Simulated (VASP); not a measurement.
# Si (I4_1/amd) in VASP: notebook, part 2 of 2

VASP 6.6.1. Earlier steps stand in the parts before.

## Step 3: Single point, PBE (volume 19.965 Å^3 an atom, c/a of the conventional cell 0.9298)

Contents of INCAR:

```
SYSTEM = Si
PREC = Accurate ; ENCUT = 520
EDIFF = 1E-6 ; ISMEAR = 0
SIGMA = 0.05 ; LREAL = .False.
LASPH = .True. ; NELM = 80
ALGO = Normal ; ISIF = 2
LWAVE = .False. ; LCHARG = .True.
GGA = PE ; LELF = .True.
LVHAR = .True. ; NBANDS = 11
```

Contents of KPOINTS:

```
Automatic mesh
0
Gamma
  10 10 10
  0 0 0
```

Contents of POSCAR:

```
Si
1.0
    0.0000000000      2.7794567736      2.5843389081
    2.7794567736      0.0000000000      2.5843389081
    2.7794567736      2.7794567736      0.0000000000
Si
2
Direct
    0.5000000000      0.5000000000      0.5000000000
    0.7500000000      0.7500000000      0.7500000000
```

Potentials or basis: VASP PAW PBE potentials, release 64 (Si).

Command:

```console
cat potpaw_PBE.64/Si/POTCAR > POTCAR
mpirun -np 1 vasp_std > vasp.out
```

OUTCAR:

```text
SYSTEM = Si
   PREC = Accurate
   ENCUT = 520
   EDIFF = 1E-6
   ISMEAR = 0
   LREAL = .False.
   LASPH = .True.
   NELM = 80
   ISIF = 2
   GGA = PE

 ion  position               nearest neighbor table
   1  0.500  0.500  0.500-   2 2.35   2 2.35   2 2.35   2 2.35
   2  0.750  0.750  0.750-   1 2.35   1 2.35   1 2.35   1 2.35

  LATTYP: Found a body centered tetragonal cell.
 ALAT       =     3.9307454653
 C/A-ratio  =     1.3149357703

  Lattice vectors:

 A1 = (   0.0000000000,  -2.7794567736,  -2.5843389081)
 A2 = (   0.0000000000,   2.7794567736,  -2.5843389081)
 A3 = (   2.7794567736,   0.0000000000,   2.5843389081)

Analysis of symmetry for initial positions (statically):
=====================================================================
 Subroutine PRICEL returns:
 Original cell was already a primitive cell.

 Routine SETGRP: Setting up the symmetry group for a
 body centered tetragonal supercell.

 Subroutine GETGRP returns: Found 16 space group operations
 (whereof  8 operations were pure point group operations)
 out of a pool of 16 trial point group operations.

The static configuration has the point symmetry D_2d.
 The point group associated with its full space group is D_4h.

Analysis of symmetry for dynamics (positions and initial velocities):
=====================================================================
 Subroutine PRICEL returns:
 Original cell was already a primitive cell.

 Routine SETGRP: Setting up the symmetry group for a
 body centered tetragonal supercell.

 Subroutine GETGRP returns: Found 16 space group operations
 (whereof  8 operations were pure point group operations)
 out of a pool of 16 trial point group operations.

The dynamic configuration has the point symmetry D_2d.
 The point group associated with its full space group is D_4h.

 Subroutine INISYM returns: Found 16 space group operations
 (whereof  8 operations are pure point group operations),
[... 120 lines left out ...]
   LORBIT       =      0    0 simple, 1 ext, 2 COOP (PROOUT), +10 PAW based schemes
   GGA     = PE    functional components
   LHFCALC =     F    Hartree Fock is set to
   AEXX    =    0.0000 exact exchange contribution
   IVDW    =     0    specifies the selected vdW correction
   LEPSILON=     F    determine dielectric tensor
   LRPA    =     F    only Hartree local field effects (RPA)
 non-spin polarized calculation
 Gauss-broadening in eV      SIGMA  =   0.05
  energy-cutoff  :      520.00
  volume of cell :       39.93
 maximum number of plane-waves:      1102
   NGX = 15   NGY = 15   NGZ = 15

 number of electron       8.0000000 magnetization

 Free energy of the ion-electron system (eV)
  ---------------------------------------------------
  ext. energy  EPLUGINS =         0.00000000
  ---------------------------------------------------
  free energy    TOTEN  =       -10.80402892 eV

  energy without entropy =      -10.80397235  energy(sigma->0) =      -10.80400064

 E-fermi :   6.0030     XC(G=0):  -9.4269

 val. band max:        6.0029930696   @ k =   0.4000   0.4000   0.0000
 cond. band min:       6.1789292956   @ k =   0.0000   0.0000   0.0000
 fundamental gap:      0.1759362260
 Fermi energy:         6.0030172408

 k-point     1 :       0.0000    0.0000    0.0000
  band No.  band energies     occupation
      1      -6.1157      2.00000
      2       5.7070      2.00000
      3       5.7070      2.00000
      4       6.1789      0.00000
      5       8.2717      0.00000
      6       8.5434      0.00000
      7       8.5434      0.00000
      8       9.2045      0.00000
      9      12.9421      0.00000
     10      13.8331      0.00000
     11      14.1505      0.00000
[... 309 lines left out ...]
 k-point    24 :       0.4000    0.3000    0.0000
  band No.  band energies     occupation
      1      -3.7847      2.00000
      2       0.6698      2.00000
      3       2.8470      2.00000
      4       3.0989      2.00000
      5       6.4868      0.00000
      6       7.8995      0.00000
      7      12.8145      0.00000
      8      12.8871      0.00000
      9      16.1539      0.00000
     10      16.9196      0.00000
     11      18.3522      0.00000

 [... further k-points ...]

------------------------ aborting loop because EDIFF is reached ----------------------------------------

  FORCE on cell =-STRESS in cart. coord.  units (eV):
  Direction    XX          YY          ZZ          XY          YZ          ZX
  --------------------------------------------------------------------------------------
  -------------------------------------------------------------------------------------
  Total       -0.0000819     -0.0000819      1.5095392      0.0000000      0.0000000      0.0000000
  in kB       -0.0032846     -0.0032846     60.5697325      0.0000000      0.0000000      0.0000000
  external PRESSURE =      20.1877211 kB  Pullay stress =       0.0000000 kB

 VOLUME and BASIS-vectors are now :
 -----------------------------------------------------------------------------
  energy-cutoff  :      520.00
  volume of cell :       39.93
      direct lattice vectors                 reciprocal lattice vectors
     0.000000000  2.779456774  2.584338908    -0.179891267  0.179891267  0.193473077
     2.779456774  0.000000000  2.584338908     0.179891267 -0.179891267  0.193473077
     2.779456774  2.779456774  0.000000000     0.179891267  0.179891267 -0.193473077

 POSITION                                       TOTAL-FORCE (eV/Angst)
 -----------------------------------------------------------------------------------
      2.77946      2.77946      2.58434         0.000000      0.000000      0.000000
      4.16919      4.16919      3.87651        -0.000000     -0.000000     -0.000000
 -----------------------------------------------------------------------------------
    total drift:                                0.000000      0.000000     -0.000000

  FREE ENERGIE OF THE ION-ELECTRON SYSTEM (eV)
  ---------------------------------------------------
  free  energy   TOTEN  =       -10.8040289233 eV

  energy  without entropy=      -10.8039723478  energy(sigma->0) =      -10.80400064
```

stdout:

```text
POSCAR found type information on POSCAR Si
 POSCAR found :  1 types and       2 ions
 scaLAPACK will be used
 LDA part: xc-table for (Slater+PW92), standard interpolation
 POSCAR, INCAR and KPOINTS ok, starting setup
 FFT: planning ... GRIDC
 FFT: planning ... GRID_SOFT
 FFT: planning ... GRID
 WAVECAR not read
 entering main loop
```

Run time: 23 s. Hardware: 1 thread of Intel Xeon 6975P-C (Granite Rapids), shared host; peak memory 0.17 GiB.

What came out:

* Free energy: -10.8040 eV
* Pressure: 2.0 GPa
* Band gap on the k mesh: zero (band 4 reaches 6.18 eV, above the bottom of band 5 at 6.00 eV)

Stress tensor (GPa, compression positive):
```
0.00 0.00 0.00
0.00 0.00 0.00
0.00 0.00 6.06
```

## Step 4: Single point, PBE (volume 20.456 Å^3 an atom, c/a of the conventional cell 0.8336)

Contents of INCAR:

```
ALGO = Normal
EDIFF = 1E-6
ENCUT = 520
GGA = PE
ISIF = 2
ISMEAR = 0
LASPH = T
LCHARG = F
LREAL = F
LWAVE = F
NBANDS = 11
NELM = 100
PREC = Accurate
SIGMA = 0.05
```

Contents of KPOINTS:

```
k-points
0
Gamma
  10 10 10
```

Contents of POSCAR:

```
Si
1.0
    0.0000000000      2.9059350274      2.4223874388
    2.9059350274      0.0000000000      2.4223874388
    2.9059350274      2.9059350274      0.0000000000
Si
2
Direct
    0.5000000000      0.5000000000      0.5000000000
    0.7500000000      0.7500000000      0.7500000000
```

Command:

```console
cat potpaw_PBE.64/Si/POTCAR > POTCAR
mpirun -np 1 vasp_std > vasp.out
```

It took 20 s on 1 thread of Intel Xeon 6975P-C (Granite Rapids), shared host; peak memory 0.17 GiB.

It converged, with:

```
Free energy            : -10.6419 eV
Pressure               : -1.4 GPa
Band gap on the k mesh : zero (band 4 reaches 6.36 eV, above the bottom of band 5 at 5.20 eV)
```

Stress tensor (GPa, compression positive):
```
-5.00  0.00  0.00
 0.00 -5.00  0.00
 0.00  0.00  5.86
```

Levels at points of the mesh, in eV from the Fermi level:
```tsv
k point	band 2	band 3	band 4	band 5	band 6	band 7
(0.00, 0.00, 0.00)	-0.38	-0.38	0.66	2.20	2.75	2.90
(0.50, 0.00, 0.00)	-6.90	-1.94	-0.55	0.74	2.67	4.72
(0.50, 0.50, 0.00)	-7.12	-3.65	-3.65	-0.14	-0.14	9.61
(0.50, 0.00, 0.50)	-8.11	-2.28	-2.28	1.26	1.26	8.14
```

## Step 5: Single point, PBE (volume 20.456 Å^3 an atom, c/a of the conventional cell 1.1996)

Contents of INCAR:

```
SYSTEM = Si
PREC = Accurate
ENCUT = 520
EDIFF = 1E-6
ISMEAR = 0
SIGMA = 0.05
LREAL = .FALSE.
LASPH = .TRUE.
NELM = 60
ALGO = Normal
ISIF = 2
LWAVE = .FALSE.
LCHARG = .TRUE.
GGA = PE
LELF = .TRUE.
LVHAR = .TRUE.
NBANDS = 11
```

Contents of KPOINTS:

```
regular mesh
0
G
  10 10 10
  0 0 0
```

Contents of POSCAR:

```
Si
1.0
    0.0000000000      2.5739077813      3.0876597744
    2.5739077813      0.0000000000      3.0876597744
    2.5739077813      2.5739077813      0.0000000000
Si
2
Direct
    0.5000000000      0.5000000000      0.5000000000
    0.7500000000      0.7500000000      0.7500000000
```

Command:

```console
cat potpaw_PBE.64/Si/POTCAR > POTCAR
mpirun -np 1 vasp_std > vasp.out
```

Wall time 26 s (1 thread of Intel Xeon 6975P-C (Granite Rapids), shared host); peak memory 0.17 GiB.

The run converged. Its results:

- Free energy: -10.5294 eV
- Pressure: -0.9 GPa
- Band gap on the k mesh: zero (band 4 reaches 6.20 eV, above the bottom of band 5 at 5.80 eV)

Stress tensor (GPa, compression positive):
```
  6.29   0.00   0.00
  0.00   6.29   0.00
  0.00   0.00 -15.41
```

Levels at points of the mesh, in eV from the Fermi level:
```csv
k point,band 1,band 2,band 3,band 4,band 5,band 6,band 7,band 8,band 9
"(0.00, 0.00, 0.00)",-12.21,-1.42,0.15,0.15,2.04,2.10,2.10,2.71,5.91
"(0.50, 0.00, 0.00)",-9.88,-7.25,-2.47,-0.59,0.13,3.38,3.68,7.55,9.42
"(0.50, 0.50, 0.00)",-8.82,-8.82,-2.19,-2.19,1.36,1.36,9.42,9.42,9.92
"(0.50, 0.00, 0.50)",-7.75,-7.75,-3.53,-3.53,-0.06,-0.06,7.62,7.62,9.63
```

## Step 6: Single point, PBE (volume 20.456 Å^3 an atom, c/a of the conventional cell 0.9643)

Contents of INCAR:

```
SYSTEM = Si
  PREC = Accurate
  ENCUT = 520
  EDIFF = 1E-6
  ISMEAR = 0
  SIGMA = 0.05
  LREAL = .False.
  LASPH = .True.
  NELM = 80
  ALGO = Normal
  ISIF = 2
  LWAVE = .False.
  LCHARG = .False.
  GGA = PE
  NBANDS = 11
```

Contents of KPOINTS:

```
Automatic mesh
0
Gamma
  10 10 10
  0 0 0
```

Contents of POSCAR:

```
Si
1.0
    0.0000000000      2.7682230439      2.6693974813
    2.7682230439      0.0000000000      2.6693974813
    2.7682230439      2.7682230439      0.0000000000
Si
2
Direct
    0.5000000000      0.5000000000      0.5000000000
    0.7500000000      0.7500000000      0.7500000000
```

Potentials or basis: VASP PAW PBE potentials, release 64 (Si).

Command:

```console
cat potpaw_PBE.64/Si/POTCAR > POTCAR
mpirun -np 1 vasp_std > vasp.out
```

Wall time 25 s (1 thread of Intel Xeon 6975P-C (Granite Rapids), shared host); peak memory 0.17 GiB.

It converged, with:

- Free energy: -10.8388 eV
- Pressure: -0.1 GPa
- Band gap on the k mesh: 0.24 eV, indirect (least direct gap 2.31 eV)

Stress tensor (GPa, compression positive):
```
-1.19  0.00  0.00
 0.00 -1.19  0.00
 0.00  0.00  2.11
```

Levels at points of the mesh, in eV from the valence-band top:
| k point | band 2 | band 3 | band 4 | band 5 | band 6 | band 7 |
| --- | --- | --- | --- | --- | --- | --- |
| (0.00, 0.00, 0.00) | -0.24 | -0.24 | 0.00 | 2.31 | 2.45 | 2.45 |
| (0.50, 0.00, 0.00) | -7.03 | -1.50 | -1.18 | 1.26 | 3.05 | 3.37 |
| (0.50, 0.50, 0.00) | -7.77 | -3.13 | -3.13 | 0.40 | 0.40 | 9.73 |
| (0.50, 0.00, 0.50) | -7.98 | -2.86 | -2.86 | 0.69 | 0.69 | 9.60 |

## Step 7: Summary

```csv
cell,gap on the mesh (eV),pressure (GPa)
"a = 3.913, b = 3.913, c = 4.186 Å, angles 57.7, 57.7, 64.7°, 2 atoms",none,-7.1
"a = 3.795, b = 3.795, c = 3.931 Å, angles 58.8, 58.8, 62.4°, 2 atoms",none,2.0
"a = 3.783, b = 3.783, c = 4.110 Å, angles 57.1, 57.1, 65.8°, 2 atoms",none,-1.4
"a = 4.020, b = 4.020, c = 3.640 Å, angles 63.1, 63.1, 53.8°, 2 atoms",none,-0.9
"a = 3.846, b = 3.846, c = 3.915 Å, angles 59.4, 59.4, 61.2°, 2 atoms",0.24,-0.1
```

Alike in all rows: task single point; level PBE; potentials or basis VASP PAW PBE potentials, release 64 (Si); no spin polarisation; k mesh 10 × 10 × 10; cutoff (eV) 520; smearing gaussian 0.05 eV.

Total energies depend on the potentials used, so only differences within one code and one set of settings carry meaning.
